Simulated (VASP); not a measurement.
# ZnNi (P4/mmm) in VASP: notebook

The runs below take ZnNi through single point, with r2SCAN.

Everything below comes from runs of VASP 6.6.1. Logs are shortened: lines on timing, memory, paths and dates and some standing lists are left out, and cuts for length are marked.

## 1. The cell of the first run

The structure is tetragonal, space group P4/mmm (No. 123). Conventional cell: a = 2.754 Å, b = 2.754 Å, c = 3.214 Å, α = 90.00°, β = 90.00°, γ = 90.00°. Zn (site symmetry 4/mmm) has 8 Ni at 2.52 Å and 6 Zn at 2.75 to 3.21 Å within 3.3 Å. Ni (site symmetry 4/mmm) has 8 Zn at 2.52 Å and 6 Ni at 2.75 to 3.21 Å within 3.3 Å.

## 2. Single point, r2SCAN, collinear spin, ferromagnetic start

Contents of POSCAR:

```
ZnNi
1.0
    2.7541809127      0.0000000000      0.0000000000
    0.0000000000      2.7541809127      0.0000000000
    0.0000000000      0.0000000000      3.2140000000
Zn Ni
1 1
Direct
    0.5000000000      0.5000000000      0.5000000000
    0.0000000000      0.0000000000      0.0000000000
```

Contents of INCAR.step1:

```
ALGO     = Normal         # electronic algorithm
EDIFF    = 1E-4           # SCF threshold, eV
ENCUT    = 520            # plane-wave cutoff, eV
GGA      = PE             # functional
ISMEAR   = -1             # smearing method
ISPIN    = 2              # spin polarisation
LASPH    = True           # aspherical terms in the spheres
LCHARG   = False          # write CHGCAR
LMAXMIX  = 4              # l up to which the mixer works
LREAL    = False          # projectors in reciprocal space
LWAVE    = True           # write WAVECAR
MAGMOM   = 0 1.5          # initial moments
NBANDS   = 22             # bands
NELM     = 150            # most SCF steps
PREC     = Accurate       # precision mode
SIGMA    = 0.05           # smearing width, eV
```

Contents of INCAR.step2:

```
ALGO     = Normal         # electronic algorithm
EDIFF    = 1E-6           # SCF threshold, eV
ENCUT    = 520            # plane-wave cutoff, eV
ISIF     = 2              # what is computed and relaxed
ISMEAR   = -1             # smearing method
ISPIN    = 2              # spin polarisation
ISTART   = 1            
LASPH    = True           # aspherical terms in the spheres
LCHARG   = True           # write CHGCAR
LELF     = True           # ELF
LMAXMIX  = 4              # l up to which the mixer works
LMIXTAU  = True         
LORBIT   = 11             # projections on sites
LREAL    = False          # projectors in reciprocal space
LVHAR    = True         
LWAVE    = False          # write WAVECAR
MAGMOM   = 0 1.5          # initial moments
METAGGA  = R2SCAN         # meta-GGA
NBANDS   = 22             # bands
NELM     = 150            # most SCF steps
PREC     = Accurate       # precision mode
SIGMA    = 0.05           # smearing width, eV
```

Contents of KPOINTS:

```
k-points
0
Gamma
  12 12 10
```

Potentials or basis: VASP PAW PBE potentials, release 64 (Zn, Ni).

Run with:

```
$ cat potpaw_PBE.64/Zn/POTCAR potpaw_PBE.64/Ni/POTCAR > POTCAR
$ cp INCAR.step1 INCAR
$ mpirun -np 1 vasp_std > vasp.out
$ cp INCAR.step2 INCAR
$ mpirun -np 1 vasp_std > vasp.out
```

OUTCAR:

```text
EDIFF = 1E-6
   ENCUT = 520
   ISIF = 2
   ISMEAR = -1
   ISPIN = 2
   ISTART = 1
   LASPH = True
   LORBIT = 11
   LREAL = False
   METAGGA = R2SCAN
   NELM = 150
   PREC = Accurate

 ion  position               nearest neighbor table
   1  0.500  0.500  0.500-   2 2.52   2 2.52   2 2.52   2 2.52   2 2.52   2 2.52   2 2.52   2 2.52

   2  0.000  0.000  0.000-   1 2.52   1 2.52   1 2.52   1 2.52   1 2.52   1 2.52   1 2.52   1 2.52

  LATTYP: Found a simple tetragonal cell.
 ALAT       =     2.7541809127
 C/A-ratio  =     1.1669531167

  Lattice vectors:

 A1 = (   2.7541809127,   0.0000000000,   0.0000000000)
 A2 = (   0.0000000000,   2.7541809127,   0.0000000000)
 A3 = (   0.0000000000,   0.0000000000,   3.2140000000)

Analysis of symmetry for initial positions (statically):
=====================================================================
 Subroutine PRICEL returns:
 Original cell was already a primitive cell.

 Routine SETGRP: Setting up the symmetry group for a
 simple tetragonal supercell.

 Subroutine GETGRP returns: Found 16 space group operations
 (whereof 16 operations were pure point group operations)
 out of a pool of 16 trial point group operations.

The static configuration has the point symmetry D_4h.

Analysis of symmetry for dynamics (positions and initial velocities):
=====================================================================
 Subroutine PRICEL returns:
 Original cell was already a primitive cell.

 Routine SETGRP: Setting up the symmetry group for a
 simple tetragonal supercell.

 Subroutine GETGRP returns: Found 16 space group operations
 (whereof 16 operations were pure point group operations)
 out of a pool of 16 trial point group operations.

The dynamic configuration has the point symmetry D_4h.

Analysis of structural, dynamic, and magnetic symmetry:
=====================================================================
 Subroutine PRICEL returns:
 Original cell was already a primitive cell.

 Routine SETGRP: Setting up the symmetry group for a
 simple tetragonal supercell.

 Subroutine GETGRP returns: Found 16 space group operations
 (whereof 16 operations were pure point group operations)
 out of a pool of 16 trial point group operations.

The overall configuration has the point symmetry D_4h.

 Subroutine INISYM returns: Found 16 space group operations
 (whereof 16 operations are pure point group operations),
 and found     1 'primitive' translations

----------------------------------------------------------------------------------------

                                     Primitive cell

  volume of cell :      24.3798

  direct lattice vectors                    reciprocal lattice vectors
     2.754180913  0.000000000  0.000000000     0.363084355  0.000000000  0.000000000
     0.000000000  2.754180913  0.000000000     0.000000000  0.363084355  0.000000000
     0.000000000  0.000000000  3.214000000     0.000000000  0.000000000  0.311138768

  length of vectors
     2.754180913  2.754180913  3.214000000     0.363084355  0.363084355  0.311138768

  position of ions in fractional coordinates (direct lattice)
     0.500000000  0.500000000  0.500000000
     0.000000000  0.000000000  0.000000000

  ion indices of the primitive-cell ions
   primitive index   ion index
                 1           1
                 2           2

----------------------------------------------------------------------------------------

 KPOINTS: k-points

Automatic generation of k-mesh.
 Grid dimensions read from file:
 generate k-points for:   12   12   10

 Generating k-lattice:

  Cartesian coordinates                     Fractional coordinates (reciprocal lattice)
     0.030257030  0.000000000  0.000000000     0.083333333  0.000000000  0.000000000
     0.000000000  0.030257030  0.000000000     0.000000000  0.083333333  0.000000000
     0.000000000  0.000000000  0.031113877     0.000000000  0.000000000  0.100000000

  Length of vectors
     0.030257030  0.030257030  0.031113877

  Shift w.r.t. Gamma in fractional coordinates (k-lattice)
     0.000000000  0.000000000  0.000000000

 Subroutine IBZKPT returns following result:
 ===========================================

 Found    168 irreducible k-points:

 Following reciprocal coordinates:
            Coordinates               Weight
  0.000000  0.000000  0.000000      1.000000
  0.083333  0.000000  0.000000      4.000000
  0.166667  0.000000  0.000000      4.000000
  0.250000  0.000000  0.000000      4.000000
  0.333333  0.000000  0.000000      4.000000
  0.416667  0.000000  0.000000      4.000000
[... 16 lines left out ...]
  0.333333  0.333333  0.000000      4.000000
  0.416667  0.333333  0.000000      8.000000
 [... further k-points ...]
   k-points           NKPTS =    168   k-points in BZ     NKDIM =    168   number of bands    NBANDS=     22
   number of dos      NEDOS =    301   number of ions     NIONS =      2
   total plane-waves  NPLWV =   9600
   dimension x,y,z NGX =    20 NGY =   20 NGZ =   24
   dimension x,y,z NGXF=    40 NGYF=   40 NGZF=   48
   ions per type =               1   1
   NGX,Y,Z   is equivalent  to a cutoff of  12.07, 12.07, 12.41 a.u.
   NGXF,Y,Z  is equivalent  to a cutoff of  24.14, 24.14, 24.83 a.u.
 SYSTEM =  unknown system
   PREC   = accura    normal or accurate (medium, high low for compatibility)
   ISTART =      1    job   : 0-new  1-cont  2-samecut
   ICHARG =      0    charge: 1-file 2-atom 10-const
   ISPIN  =      2    spin polarized calculation?
   LNONCOLLINEAR =      F non collinear calculations
   LSORBIT =      F    spin-orbit coupling
   LASPH  =      T    aspherical Exc in radial PAW
   ENCUT  =  520.0 eV  38.22 Ry    6.18 a.u.   5.12  5.12  5.98*2*pi/ulx,y,z
   NELM   =    150;   NELMIN=  2; NELMDL=  0     # of ELM steps
   EDIFF  = 0.1E-05   stopping-criterion for ELM
   LREAL  =      F    real-space projection
   EDIFFG = 0.1E-04   stopping-criterion for IOM
   NSW    =      0    number of steps for IOM
   IBRION =     -1    ionic relax: 0-MD 1-quasi-New 2-CG
   NFREE  =      0    steps in history (QN), initial steepest desc. (CG)
   ISIF   =      2    stress and relaxation
   ISYM   =      2    0-nonsym 1-usesym 2-fastsym
   POTIM  = 0.5000    time-step for ionic-motion
   TEBEG  =    0.0;   TEEND  =   0.0 temperature during run
   PSTRESS=    0.0 pullay stress
   NELECT =      22.0000    total number of electrons
   NUPDOWN=      -1.0000    fix difference up-down
   EMIN   =  10.00;   EMAX   =-10.00  energy-range for DOS
   EFERMI =   0.00;   METHOD = LEGACY
   ISMEAR =    -1;   SIGMA  =   0.05  broadening in eV -4-tet -1-fermi 0-gaus
   EFERMI_NEDOS =   21; number of points for ismear=-14 and -15
   IALGO  =     38    algorithm
   IMIX   =      4    mixing-type and parameters
     AMIX     =   0.40;   BMIX     =  1.00
     AMIX_MAG =   1.60;   BMIX_MAG =  1.00
  volume/ion in A,a.u.               =      12.19        82.26
  Fermi-wavevector in a.u.,A,eV,Ry     =   1.581996  2.989539 34.051467  2.502712
  Thomas-Fermi vector in A             =   2.681987
   LORBIT       =     11    0 simple, 1 ext, 2 COOP (PROOUT), +10 PAW based schemes
   METAGGA = R2SCAN    functional components
   LHFCALC =     F    Hartree Fock is set to
   AEXX    =    0.0000 exact exchange contribution
   IVDW    =     0    specifies the selected vdW correction
   LEPSILON=     F    determine dielectric tensor
   LRPA    =     F    only Hartree local field effects (RPA)
 spin polarized calculation
  energy-cutoff  :      520.00
  volume of cell :       24.38
 maximum number of plane-waves:       672
   NGX = 11   NGY = 11   NGZ = 11

 number of electron      21.9999995 magnetization      -0.0000021

 number of electron      21.9999995 magnetization       0.0000018

 Free energy of the ion-electron system (eV)
  ---------------------------------------------------
  ext. energy  EPLUGINS =         0.00000000
  ---------------------------------------------------
  free energy    TOTEN  =       -21.33526315 eV

  energy without entropy =      -21.32992608  energy(sigma->0) =      -21.33259461

 E-fermi :   5.8128     XC(G=0): -13.8012

 val. band max:        5.7854865239   @ k =   0.0833   0.0000   0.3000
 cond. band min:       5.8235024096   @ k =   0.4167   0.4167   0.2000
 fundamental gap:      0.0380158858
 Fermi energy:         5.8128207963

 spin component 1

 k-point     1 :       0.0000    0.0000    0.0000
  band No.  band energies     occupation
      1      -4.5832      1.00000
      2      -2.1285      1.00000
      3      -2.0427      1.00000
      4      -1.2842      1.00000
      5      -1.2842      1.00000
      6      -1.1328      1.00000
[... 14 lines left out ...]
     21      32.1380      0.00000
     22      33.7998      0.00000
[... 552 lines left out ...]
  band No.  band energies     occupation
      1      -2.1292      1.00000
      2      -1.7175      1.00000
      3      -1.6852      1.00000
      4      -1.6061      1.00000
      5      -1.1422      1.00000
      6       1.3636      1.00000
[... 14 lines left out ...]
     21      28.6354      0.00000
     22      31.1464      0.00000

 [... further k-points ...]

 spin component 2

 k-point     1 :       0.0000    0.0000    0.0000
  band No.  band energies     occupation
      1      -4.5832      1.00000
      2      -2.1285      1.00000
      3      -2.0427      1.00000
      4      -1.2842      1.00000
      5      -1.2842      1.00000
      6      -1.1328      1.00000
[... 14 lines left out ...]
     21      32.1380      0.00000
     22      33.7998      0.00000
[... 552 lines left out ...]
  band No.  band energies     occupation
      1      -2.1292      1.00000
      2      -1.7175      1.00000
      3      -1.6852      1.00000
      4      -1.6061      1.00000
      5      -1.1422      1.00000
      6       1.3636      1.00000
[... 14 lines left out ...]
     21      28.6354      0.00000
     22      31.1464      0.00000

 [... further k-points ...]

------------------------ aborting loop because EDIFF is reached ----------------------------------------

  FORCE on cell =-STRESS in cart. coord.  units (eV):
  Direction    XX          YY          ZZ          XY          YZ          ZX
  --------------------------------------------------------------------------------------
  -------------------------------------------------------------------------------------
  Total       -1.1523245     -1.1523245     -0.9818181      0.0000000      0.0000000      0.0000000
  in kB      -75.7276692    -75.7276692    -64.5224447      0.0000000      0.0000000      0.0000000
  external PRESSURE =     -71.9925944 kB  Pullay stress =       0.0000000 kB

 VOLUME and BASIS-vectors are now :
 -----------------------------------------------------------------------------
  energy-cutoff  :      520.00
  volume of cell :       24.38
      direct lattice vectors                 reciprocal lattice vectors
     2.754180913  0.000000000  0.000000000     0.363084355  0.000000000  0.000000000
     0.000000000  2.754180913  0.000000000     0.000000000  0.363084355  0.000000000
     0.000000000  0.000000000  3.214000000     0.000000000  0.000000000  0.311138768

 POSITION                                       TOTAL-FORCE (eV/Angst)
 -----------------------------------------------------------------------------------
      1.37709      1.37709      1.60700         0.000000      0.000000      0.000000
      0.00000      0.00000      0.00000         0.000000      0.000000      0.000000
 -----------------------------------------------------------------------------------
    total drift:                               -0.000000      0.000000      0.000000

  FREE ENERGIE OF THE ION-ELECTRON SYSTEM (eV)
  ---------------------------------------------------
  free  energy   TOTEN  =       -21.3352631492 eV

  energy  without entropy=      -21.3299260759  energy(sigma->0) =      -21.33259461

 total charge

# of ion       s       p       d       tot
------------------------------------------
    1        0.597   0.547   9.757  10.901
    2        0.431   0.428   8.440   9.299
--------------------------------------------------
tot          1.028   0.975  18.197  20.200

 magnetization (x)

# of ion       s       p       d       tot
------------------------------------------
    1       -0.000  -0.000  -0.000  -0.000
    2       -0.000  -0.000   0.000   0.000
--------------------------------------------------
tot         -0.000  -0.000   0.000   0.000
```

It took 3.2 min on 1 thread of Intel Xeon 6975P-C (Granite Rapids), shared host; peak memory 0.24 GiB.

Results:

```
Free energy                                           : -21.3353 eV
Pressure                                              : -7.2 GPa
Band gap on the k mesh                                : zero (filled and empty bands overlap)
Net moment                                            : 0.00 μB per cell
Valence electrons inside the program's atomic spheres : Zn 10.90; Ni 9.30
```

Levels at points of the mesh, in eV from the Fermi level:
Spin up:
| k point | band 7 | band 8 | band 9 | band 10 | band 11 | band 12 | band 13 | band 14 | band 15 | band 16 |
| --- | --- | --- | --- | --- | --- | --- | --- | --- | --- | --- |
| (0.00, 0.00, 0.00) | -2.32 | -2.19 | -0.98 | -0.98 | -0.83 | 4.07 | 9.70 | 9.70 | 10.03 | 14.39 |
| (0.50, 0.00, 0.00) | -4.25 | -2.23 | -2.21 | -1.54 | -1.05 | 0.30 | 11.16 | 11.48 | 12.49 | 14.20 |
| (0.50, 0.50, 0.00) | -1.57 | -1.40 | -1.40 | -0.59 | -0.59 | -0.33 | 4.53 | 5.12 | 13.41 | 15.00 |
| (0.00, 0.00, 0.50) | -5.82 | -2.44 | -1.45 | -1.45 | -0.87 | -0.86 | 14.38 | 14.38 | 15.50 | 15.60 |
| (0.50, 0.00, 0.50) | -2.16 | -1.92 | -1.48 | -1.24 | -1.05 | -0.73 | 3.12 | 3.59 | 17.47 | 18.84 |
| (0.50, 0.50, 0.50) | -3.16 | -3.16 | -0.78 | -0.32 | 5.42 | 5.46 | 5.46 | 5.62 | 5.62 | 5.97 |
Spin down:
```
           k point  band 7  band 8  band 9  band 10  band 11  band 12  band 13  band 14  band 15  band 16
(0.00, 0.00, 0.00)   -2.32   -2.19   -0.98    -0.98    -0.83     4.07     9.70     9.70    10.03    14.39
(0.50, 0.00, 0.00)   -4.25   -2.23   -2.21    -1.54    -1.05     0.30    11.16    11.48    12.49    14.20
(0.50, 0.50, 0.00)   -1.57   -1.40   -1.40    -0.59    -0.59    -0.33     4.53     5.12    13.41    15.00
(0.00, 0.00, 0.50)   -5.82   -2.44   -1.45    -1.45    -0.87    -0.86    14.38    14.38    15.50    15.60
(0.50, 0.00, 0.50)   -2.16   -1.92   -1.48    -1.24    -1.05    -0.73     3.12     3.59    17.47    18.84
(0.50, 0.50, 0.50)   -3.16   -3.16   -0.78    -0.32     5.42     5.46     5.46     5.62     5.62     5.97
```

Caveat: the cell stands under tension; the moments typed at the start vanished in this run; the PAW data sets were made with another functional, which shifts forces and pressure a little.

## 3. Single point, r2SCAN, collinear spin, ferromagnetic start (10.00 Å³/atom)

This run uses another cell than the first one, of 10.00 Å³/atom.

Contents of POSCAR:

```
ZnNi
1.0
    2.5778862395      0.0000000000      0.0000000000
    0.0000000000      2.5778862395      0.0000000000
    0.0000000000      0.0000000000      3.0082723817
Zn Ni
1 1
Direct
    0.5000000000      0.5000000000      0.5000000000
    0.0000000000      0.0000000000      0.0000000000
```

Contents of INCAR.step1:

```
SYSTEM = ZnNi
PREC = Accurate
ENCUT = 520
ISMEAR = -1
SIGMA = 0.05
LREAL = .FALSE.
LASPH = .TRUE.
NELM = 150
ISPIN = 2
MAGMOM = 0 1.5
LMAXMIX = 4
NBANDS = 22
GGA = PE
ALGO = Normal
EDIFF = 1E-4
LWAVE = .TRUE.
LCHARG = .FALSE.
```

Contents of INCAR.step2:

```
SYSTEM = ZnNi
PREC = Accurate
ENCUT = 520
EDIFF = 1E-6
ISMEAR = -1
SIGMA = 0.05
LREAL = .FALSE.
LASPH = .TRUE.
NELM = 150
ALGO = Normal
ISIF = 2
LWAVE = .FALSE.
LCHARG = .TRUE.
ISPIN = 2
MAGMOM = 0 1.5
LORBIT = 11
LMAXMIX = 4
METAGGA = R2SCAN
LMIXTAU = .TRUE.
LELF = .TRUE.
LVHAR = .TRUE.
NBANDS = 22
ISTART = 1
```

Contents of KPOINTS:

```
Automatic mesh
0
G
  12 12 10
  0 0 0
```

Potentials or basis: VASP PAW PBE potentials, release 64 (Zn, Ni).

Run with:

```
$ cat potpaw_PBE.64/Zn/POTCAR potpaw_PBE.64/Ni/POTCAR > POTCAR
$ cp INCAR.step1 INCAR
$ mpirun -np 1 vasp_std > vasp.out
$ cp INCAR.step2 INCAR
$ mpirun -np 1 vasp_std > vasp.out
```

Wall time 2.7 min (1 thread of Intel Xeon 6975P-C (Granite Rapids), shared host); peak memory 0.23 GiB.

Results (log left out):

```yaml
Free_energy: -21.0428 eV
Pressure: 36.5 GPa
Band_gap_on_the_k_mesh: zero (filled and empty bands overlap)
Net_moment: 0.00 μB per cell
Valence_electrons_inside_the_program's_atomic_spheres: Zn 11.21; Ni 9.67
```

Stress tensor (GPa, compression positive):
```
36.07  0.00  0.00
 0.00 36.07  0.00
 0.00  0.00 37.29
```

Levels at points of the mesh, in eV from the Fermi level:
Spin up:
```
           k point  band 7  band 8  band 9  band 10  band 11  band 12  band 13  band 14  band 15  band 16
(0.00, 0.00, 0.00)   -3.02   -2.75   -1.23    -1.23    -1.04     4.46    10.95    10.95    11.70    16.23
(0.50, 0.00, 0.00)   -4.48   -3.02   -2.93    -2.03    -1.37     0.43    12.96    13.14    14.07    16.26
(0.50, 0.50, 0.00)   -1.92   -1.70   -1.70    -1.02    -1.02    -0.41     5.91     6.32    15.41    16.68
(0.00, 0.00, 0.50)   -6.23   -3.30   -1.92    -1.92    -1.12    -1.10    16.60    16.60    17.10    17.79
(0.50, 0.00, 0.50)   -2.73   -2.61   -2.09    -1.54    -1.29    -0.92     4.22     4.66    20.29    20.63
(0.50, 0.50, 0.50)   -4.16   -4.16   -1.01    -0.40     6.18     6.18     6.52     6.52     6.68     7.16
```
Spin down:
| k point | band 9 | band 10 | band 11 | band 12 | band 13 | band 14 |
| --- | --- | --- | --- | --- | --- | --- |
| (0.00, 0.00, 0.00) | -1.23 | -1.23 | -1.04 | 4.46 | 10.95 | 10.95 |
| (0.50, 0.00, 0.00) | -2.93 | -2.03 | -1.37 | 0.43 | 12.96 | 13.14 |
| (0.50, 0.50, 0.00) | -1.70 | -1.02 | -1.02 | -0.41 | 5.91 | 6.32 |
| (0.00, 0.00, 0.50) | -1.92 | -1.92 | -1.12 | -1.10 | 16.60 | 16.60 |
| (0.50, 0.00, 0.50) | -2.09 | -1.54 | -1.29 | -0.92 | 4.22 | 4.66 |
| (0.50, 0.50, 0.50) | -1.01 | -0.40 | 6.18 | 6.18 | 6.52 | 6.52 |

Caveat: the cell stands under pressure; the moments typed at the start vanished in this run; the PAW data sets were made with another functional, which shifts forces and pressure a little.

The gap in the log of VASP goes by the Fermi energy; the results here count the filled bands.